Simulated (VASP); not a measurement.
# ScPd3 (Pm-3m) in VASP: a series of runs

Runs on ScPd3. Level: PBE. Tasks: single point, relaxation of cell and atoms.

All numbers are computed with VASP 6.6.1; they aren't measurements. Logs are shortened: lines on timing, memory, paths and dates and some standing lists are left out, and cuts for length are marked.

**1. Starting point**

The structure is cubic, space group Pm-3m (No. 221). Conventional cell: a = 4.008 Å, b = 4.008 Å, c = 4.008 Å, α = 90.00°, β = 90.00°, γ = 90.00°. Around Sc (site symmetry m-3m) lie 12 Pd at 2.83 Å. Pd (site symmetry 4/mmm) has 4 Sc at 2.83 Å and 8 Pd at 2.83 Å as nearest neighbours.

**2. Single point, PBE**

File INCAR:

```
SYSTEM = ScPd3
  PREC = Accurate
  ENCUT = 520
  EDIFF = 1E-6
  ISMEAR = 0
  SIGMA = 0.1
  LREAL = .False.
  LASPH = .True.
  NELM = 60
  ALGO = Fast
  ISIF = 2
  LWAVE = .False.
  LCHARG = .True.
  GGA = PE
  LELF = .True.
  LVHAR = .True.
  NBANDS = 28
```

File KPOINTS:

```
regular mesh
0
Gamma
  10 10 10
  0 0 0
```

File POSCAR:

```
ScPd3
1.0
    4.0076425477      0.0000000000      0.0000000000
    0.0000000000      4.0076425477      0.0000000000
    0.0000000000      0.0000000000      4.0076425477
Sc Pd
1 3
Direct
    0.0000000000      0.0000000000      0.0000000000
    0.0000000000      0.5000000000      0.5000000000
    0.5000000000      0.0000000000      0.5000000000
    0.5000000000      0.5000000000      0.0000000000
```

Potentials or basis: VASP PAW PBE potentials, release 64 (Sc_sv, Pd).

Launch:

```console
$ cat potpaw_PBE.64/Sc_sv/POTCAR potpaw_PBE.64/Pd/POTCAR > POTCAR
$ mpirun -np 1 vasp_std > vasp.out
```

OUTCAR:

```text
SYSTEM = ScPd3
   PREC = Accurate
   ENCUT = 520
   EDIFF = 1E-6
   ISMEAR = 0
   LREAL = .False.
   LASPH = .True.
   NELM = 60
   ISIF = 2
   GGA = PE

 ion  position               nearest neighbor table
   1  0.000  0.000  0.000-   2 2.83   3 2.83   4 2.83   2 2.83   3 2.83   2 2.83   4 2.83   2 2.83
                             3 2.83   4 2.83   3 2.83   4 2.83
   2  0.000  0.500  0.500-   1 2.83   3 2.83   4 2.83   1 2.83   4 2.83   1 2.83   3 2.83   1 2.83
                             3 2.83   4 2.83   4 2.83   3 2.83
   3  0.500  0.000  0.500-   1 2.83   2 2.83   4 2.83   1 2.83   4 2.83   2 2.83   4 2.83   4 2.83
                             1 2.83   2 2.83   1 2.83   2 2.83
   4  0.500  0.500  0.000-   1 2.83   2 2.83   3 2.83   2 2.83   3 2.83   1 2.83   3 2.83   3 2.83
                             1 2.83   2 2.83   2 2.83   1 2.83

  LATTYP: Found a simple cubic cell.
 ALAT       =     4.0076425477

  Lattice vectors:

 A1 = (   4.0076425477,   0.0000000000,   0.0000000000)
 A2 = (   0.0000000000,   4.0076425477,   0.0000000000)
 A3 = (   0.0000000000,   0.0000000000,   4.0076425477)

Analysis of symmetry for initial positions (statically):
=====================================================================
 Subroutine PRICEL returns:
 Original cell was already a primitive cell.

 Routine SETGRP: Setting up the symmetry group for a
 simple cubic supercell.

 Subroutine GETGRP returns: Found 48 space group operations
 (whereof 48 operations were pure point group operations)
 out of a pool of 48 trial point group operations.

The static configuration has the point symmetry O_h .

Analysis of symmetry for dynamics (positions and initial velocities):
=====================================================================
 Subroutine PRICEL returns:
 Original cell was already a primitive cell.

 Routine SETGRP: Setting up the symmetry group for a
 simple cubic supercell.

 Subroutine GETGRP returns: Found 48 space group operations
 (whereof 48 operations were pure point group operations)
 out of a pool of 48 trial point group operations.

The dynamic configuration has the point symmetry O_h .

 Subroutine INISYM returns: Found 48 space group operations
 (whereof 48 operations are pure point group operations),
 and found     1 'primitive' translations

----------------------------------------------------------------------------------------

                                     Primitive cell

  volume of cell :      64.3675

  direct lattice vectors                    reciprocal lattice vectors
     4.007642548  0.000000000  0.000000000     0.249523252  0.000000000  0.000000000
     0.000000000  4.007642548  0.000000000     0.000000000  0.249523252  0.000000000
     0.000000000  0.000000000  4.007642548     0.000000000  0.000000000  0.249523252

  length of vectors
     4.007642548  4.007642548  4.007642548     0.249523252  0.249523252  0.249523252

  position of ions in fractional coordinates (direct lattice)
     0.000000000  0.000000000  0.000000000
     0.000000000  0.500000000  0.500000000
     0.500000000  0.000000000  0.500000000
     0.500000000  0.500000000  0.000000000

  ion indices of the primitive-cell ions
   primitive index   ion index
                 1           1
                 2           2
                 3           3
                 4           4

----------------------------------------------------------------------------------------

 KPOINTS: regular mesh

Automatic generation of k-mesh.
 Grid dimensions read from file:
 generate k-points for:   10   10   10

 Generating k-lattice:

  Cartesian coordinates                     Fractional coordinates (reciprocal lattice)
     0.024952325  0.000000000  0.000000000     0.100000000  0.000000000  0.000000000
     0.000000000  0.024952325  0.000000000     0.000000000  0.100000000  0.000000000
     0.000000000  0.000000000  0.024952325     0.000000000  0.000000000  0.100000000

  Length of vectors
     0.024952325  0.024952325  0.024952325

  Shift w.r.t. Gamma in fractional coordinates (k-lattice)
     0.000000000  0.000000000  0.000000000

 Subroutine IBZKPT returns following result:
 ===========================================

 Found     56 irreducible k-points:

 Following reciprocal coordinates:
            Coordinates               Weight
  0.000000  0.000000  0.000000      1.000000
  0.100000  0.000000  0.000000      6.000000
  0.200000  0.000000  0.000000      6.000000
  0.300000  0.000000  0.000000      6.000000
  0.400000  0.000000  0.000000      6.000000
  0.500000  0.000000  0.000000      3.000000
[... 16 lines left out ...]
  0.200000  0.100000  0.100000     24.000000
  0.300000  0.100000  0.100000     24.000000
 [... further k-points ...]
   k-points           NKPTS =     56   k-points in BZ     NKDIM =     56   number of bands    NBANDS=     28
   number of dos      NEDOS =    301   number of ions     NIONS =      4
   total plane-waves  NPLWV =  27000
   dimension x,y,z NGX =    30 NGY =   30 NGZ =   30
   dimension x,y,z NGXF=    60 NGYF=   60 NGZF=   60
   ions per type =               1   3
   NGX,Y,Z   is equivalent  to a cutoff of  12.44, 12.44, 12.44 a.u.
   NGXF,Y,Z  is equivalent  to a cutoff of  24.89, 24.89, 24.89 a.u.
 SYSTEM =  ScPd3
   PREC   = accura    normal or accurate (medium, high low for compatibility)
   ISTART =      0    job   : 0-new  1-cont  2-samecut
   ICHARG =      2    charge: 1-file 2-atom 10-const
   ISPIN  =      1    spin polarized calculation?
   LNONCOLLINEAR =      F non collinear calculations
   LSORBIT =      F    spin-orbit coupling
   LASPH  =      T    aspherical Exc in radial PAW
   ENCUT  =  520.0 eV  38.22 Ry    6.18 a.u.   7.45  7.45  7.45*2*pi/ulx,y,z
   NELM   =     60;   NELMIN=  2; NELMDL= -5     # of ELM steps
   EDIFF  = 0.1E-05   stopping-criterion for ELM
   LREAL  =      F    real-space projection
   EDIFFG = 0.1E-04   stopping-criterion for IOM
   NSW    =      0    number of steps for IOM
   IBRION =     -1    ionic relax: 0-MD 1-quasi-New 2-CG
   NFREE  =      0    steps in history (QN), initial steepest desc. (CG)
   ISIF   =      2    stress and relaxation
   ISYM   =      2    0-nonsym 1-usesym 2-fastsym
   POTIM  = 0.5000    time-step for ionic-motion
   TEBEG  =    0.0;   TEEND  =   0.0 temperature during run
   PSTRESS=    0.0 pullay stress
   NELECT =      41.0000    total number of electrons
   NUPDOWN=      -1.0000    fix difference up-down
   EMIN   =  10.00;   EMAX   =-10.00  energy-range for DOS
   EFERMI =   0.00;   METHOD = LEGACY
   ISMEAR =     0;   SIGMA  =   0.10  broadening in eV -4-tet -1-fermi 0-gaus
   EFERMI_NEDOS =   21; number of points for ismear=-14 and -15
   IALGO  =     68    algorithm
   IMIX   =      4    mixing-type and parameters
     AMIX     =   0.40;   BMIX     =  1.00
     AMIX_MAG =   1.60;   BMIX_MAG =  1.00
  volume/ion in A,a.u.               =      16.09       108.59
  Fermi-wavevector in a.u.,A,eV,Ry     =   1.408577  2.661824 26.995157  1.984088
  Thomas-Fermi vector in A             =   2.530720
   LORBIT       =      0    0 simple, 1 ext, 2 COOP (PROOUT), +10 PAW based schemes
   GGA     = PE    functional components
   LHFCALC =     F    Hartree Fock is set to
   AEXX    =    0.0000 exact exchange contribution
   IVDW    =     0    specifies the selected vdW correction
   LEPSILON=     F    determine dielectric tensor
   LRPA    =     F    only Hartree local field effects (RPA)
 non-spin polarized calculation
 RMM-DIIS sequential band-by-band and
 Gauss-broadening in eV      SIGMA  =   0.10
  energy-cutoff  :      520.00
  volume of cell :       64.37
 maximum number of plane-waves:      1763
 NGX is ok and might be reduce to    30
   NGX = 15   NGY = 15   NGZ = 15

 number of electron      40.9999977 magnetization

 Free energy of the ion-electron system (eV)
  ---------------------------------------------------
  ext. energy  EPLUGINS =         0.00000000
  ---------------------------------------------------
  free energy    TOTEN  =       -25.27876790 eV

  energy without entropy =      -25.26837148  energy(sigma->0) =      -25.27356969

 E-fermi :   8.2125     XC(G=0): -12.4159

 val. band max:        8.2009768404   @ k =   0.1000   0.1000   0.0000
 cond. band min:       8.2505179479   @ k =   0.5000   0.4000   0.4000
 fundamental gap:      0.0495411075
 Fermi energy:         8.2125460697

 k-point     1 :       0.0000    0.0000    0.0000
  band No.  band energies     occupation
      1     -41.1690      2.00000
      2     -19.7886      2.00000
      3     -19.7886      2.00000
      4     -19.7886      2.00000
      5       1.6277      2.00000
      6       3.4269      2.00000
[... 20 lines left out ...]
     27      11.9875      0.00000
     28      11.9875      0.00000

 k-point     2 :       0.1000    0.0000    0.0000
  band No.  band energies     occupation
      1     -41.1687      2.00000
      2     -19.7923      2.00000
      3     -19.7890      2.00000
      4     -19.7890      2.00000
      5       1.7435      2.00000
      6       3.4894      2.00000
[... 20 lines left out ...]
     27      12.5373      0.00000
     28      12.5373      0.00000

 k-point     3 :       0.2000    0.0000    0.0000
  band No.  band energies     occupation
      1     -41.1682      2.00000
      2     -19.8017      2.00000
      3     -19.7900      2.00000
      4     -19.7900      2.00000
      5       2.0806      2.00000
      6       3.6626      2.00000
[... 20 lines left out ...]
     27      13.4886      0.00000
     28      13.4886      0.00000

 k-point     4 :       0.3000    0.0000    0.0000
  band No.  band energies     occupation
      1     -41.1675      2.00000
      2     -19.8134      2.00000
      3     -19.7913      2.00000
      4     -19.7913      2.00000
      5       2.6009      2.00000
      6       3.8690      2.00000
[... 20 lines left out ...]
     27      14.5964      0.00000
     28      14.5964      0.00000

 k-point     5 :       0.4000    0.0000    0.0000
  band No.  band energies     occupation
      1     -41.1669      2.00000
      2     -19.8227      2.00000
      3     -19.7922      2.00000
      4     -19.7922      2.00000
      5       3.1980      2.00000
      6       3.9941      2.00000
[... 20 lines left out ...]
     27      15.7740      0.00000
     28      15.7741      0.00000

 k-point     6 :       0.5000    0.0000    0.0000
  band No.  band energies     occupation
      1     -41.1667      2.00000
      2     -19.8263      2.00000
      3     -19.7926      2.00000
      4     -19.7926      2.00000
      5       3.5407      2.00000
      6       4.0104      2.00000
[... 463 lines left out ...]
      5       4.5705      2.00000
      6       4.5705      2.00000
[... 20 lines left out ...]
     27      12.7869      0.00000
     28      13.1056      0.00000

 k-point    22 :       0.1000    0.1000    0.1000
  band No.  band energies     occupation
      1     -41.1683      2.00000
      2     -19.7948      2.00000
      3     -19.7918      2.00000
      4     -19.7918      2.00000
      5       1.9678      2.00000
      6       3.6083      2.00000
[... 20 lines left out ...]
     27      12.4982      0.00000
     28      12.9579      0.00000

 k-point    23 :       0.2000    0.1000    0.1000
  band No.  band energies     occupation
      1     -41.1678      2.00000
      2     -19.8023      2.00000
      3     -19.7938      2.00000
      4     -19.7925      2.00000
      5       2.2899      2.00000
      6       3.7715      2.00000
[... 20 lines left out ...]
     27      13.3392      0.00000
     28      13.5161      0.00000

 k-point    24 :       0.3000    0.1000    0.1000
  band No.  band energies     occupation
      1     -41.1672      2.00000
      2     -19.8129      2.00000
      3     -19.7950      2.00000
      4     -19.7933      2.00000
      5       2.7861      2.00000
      6       3.9962      2.00000
[... 20 lines left out ...]
     27      14.2740      0.00000
     28      14.3452      0.00000

 [... further k-points ...]

------------------------ aborting loop because EDIFF is reached ----------------------------------------

  FORCE on cell =-STRESS in cart. coord.  units (eV):
  Direction    XX          YY          ZZ          XY          YZ          ZX
  --------------------------------------------------------------------------------------
  -------------------------------------------------------------------------------------
  Total        0.0262181      0.0262181      0.0262181      0.0000000      0.0000000     -0.0000000
  in kB        0.6525978      0.6525978      0.6525978      0.0000000      0.0000000     -0.0000000
  external PRESSURE =       0.6525978 kB  Pullay stress =       0.0000000 kB

 VOLUME and BASIS-vectors are now :
 -----------------------------------------------------------------------------
  energy-cutoff  :      520.00
  volume of cell :       64.37
      direct lattice vectors                 reciprocal lattice vectors
     4.007642548  0.000000000  0.000000000     0.249523252  0.000000000  0.000000000
     0.000000000  4.007642548  0.000000000     0.000000000  0.249523252  0.000000000
     0.000000000  0.000000000  4.007642548     0.000000000  0.000000000  0.249523252

 POSITION                                       TOTAL-FORCE (eV/Angst)
 -----------------------------------------------------------------------------------
      0.00000      0.00000      0.00000         0.000000      0.000000      0.000000
      0.00000      2.00382      2.00382         0.000000      0.000000      0.000000
      2.00382      0.00000      2.00382         0.000000      0.000000      0.000000
      2.00382      2.00382      0.00000         0.000000      0.000000      0.000000
 -----------------------------------------------------------------------------------
    total drift:                                0.000000      0.000000     -0.000000

  FREE ENERGIE OF THE ION-ELECTRON SYSTEM (eV)
  ---------------------------------------------------
  free  energy   TOTEN  =       -25.2787679038 eV

  energy  without entropy=      -25.2683714824  energy(sigma->0) =      -25.27356969
```

Wall time 1.9 min (1 thread of Intel Xeon Platinum 8259CL at 2.50GHz (Skylake/Cascade Lake), shared host); peak memory 0.22 GiB.

What came out:

| Item | Value |
| --- | --- |
| Free energy | -25.2788 eV |
| Pressure | 0.1 GPa |
| Band gap on the k mesh | none (metal or under the smearing width) |

[end of part 1 of 2]
